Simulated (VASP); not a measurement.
A run of VASP 6.6.1:

The input INCAR:

```
PREC = Accurate ; ENCUT = 520
EDIFF = 1E-6 ; ISMEAR = 0
SIGMA = 0.05 ; LREAL = False
LASPH = True ; NELM = 100
ALGO = Fast ; ISIF = 2
LWAVE = False ; LCHARG = True
LDIPOL = True ; IDIPOL = 3
DIPOL = 0.5 0.5 0.500 ; GGA = PE
LELF = True ; LVHAR = True
LVACPOTAV = True
```

The input KPOINTS:

```
Automatic mesh
0
Gamma
  6 6 1
```

POSCAR

```
BaIF
1.0
    4.6540000000      0.0000000000      0.0000000000
    0.0000000000      4.6540000000      0.0000000000
    0.0000000000      0.0000000000     28.5003672000
I Ba F
4 4 4
Direct
    0.5000000000      0.0000000000      0.2631545042
    0.0000000000      0.5000000000      0.4574806741
    0.5000000000      0.0000000000      0.5425193259
    0.0000000000      0.5000000000      0.7368454958
    0.0000000000      0.5000000000      0.3127138236
    0.5000000000      0.0000000000      0.4079213548
    0.0000000000      0.5000000000      0.5920786452
    0.5000000000      0.0000000000      0.6872861764
    0.0000000000      0.0000000000      0.3603175892
    0.5000000000      0.5000000000      0.3603175892
    0.0000000000      0.0000000000      0.6396824108
    0.5000000000      0.5000000000      0.6396824108
```

Potentials or basis: VASP PAW PBE potentials, release 64 (I, Ba_sv, F).

The run is started by

```sh
$ cat potpaw_PBE.64/I/POTCAR potpaw_PBE.64/Ba_sv/POTCAR potpaw_PBE.64/F/POTCAR > POTCAR
$ mpirun -np 1 vasp_std > vasp.out
```

Hardware: 1 thread of Intel(R) Xeon(R) 6975P-C (Granite Rapids) (shared host).

Task: How long does it take, and how much memory?

Result: Run time: 7.7 min on 1 thread of Intel(R) Xeon(R) 6975P-C (Granite Rapids) (shared host), peak memory 0.79 GiB. Counts: scf iterations 25, k points 10.
